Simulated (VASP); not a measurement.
Here is a VASP 6.6.1 calculation.

Contents of INCAR:

```
SYSTEM = Si
  ALGO = Normal
  EDIFF = 1E-6
  ENCUT = 520
  GGA = CA
  ISIF = 2
  ISMEAR = 0
  LASPH = .TRUE.
  LCHARG = .TRUE.
  LELF = .TRUE.
  LREAL = .FALSE.
  LVHAR = .TRUE.
  LWAVE = .FALSE.
  NBANDS = 26
  NELM = 100
  PREC = Accurate
  SIGMA = 0.03
```

Contents of KPOINTS:

```
k-points
0
G
  10 10 3
  0 0 0
```

The input POSCAR:

```
Si
1.0
   -3.8019754850      0.0000000000      0.0000000000
   -1.9009877425     -3.2926073546      0.0000000000
    0.0000000000      0.0000000000     14.5782403681
Si
8
Direct
    0.3333333333      0.3333333333      0.5664486227
    0.3333333333      0.3333333333      0.1350440070
    0.6666666667      0.6666666667      0.7821509306
    0.6666666667      0.6666666667      0.3507463148
    0.3333333333      0.3333333333      0.7277652245
    0.3333333333      0.3333333333      0.2963606088
    0.6666666667      0.6666666667      0.0806583009
    0.6666666667      0.6666666667      0.5120629166
```

Potentials or basis: VASP PAW LDA potentials, release 64 (Si).

Command:

```bash
$ cat potpaw_LDA.64/Si/POTCAR > POTCAR
$ mpirun -np 1 vasp_std > vasp.out
```

**Question.** Predict the largest force.

**Answer.** 0.674 eV/Å.

**Question.** What does it give for the band gap on the k mesh?

**Answer.** Zero (band 16 reaches 4.61 eV, above the bottom of band 17 at 4.26 eV).

Forces in eV/Å, atoms in the order of the input:
```
Si   0.000  0.000 -0.195
Si   0.000  0.000 -0.674
Si   0.000  0.000  0.091
Si   0.000  0.000 -0.036
Si   0.000  0.000  0.674
Si   0.000  0.000  0.195
Si   0.000  0.000 -0.091
Si   0.000  0.000  0.036
```

Run time: the LDA single point behind this (8 atoms in its input) took 50 s on one MPI rank of Intel Xeon 6975P-C (Granite Rapids). The host was shared with other jobs.
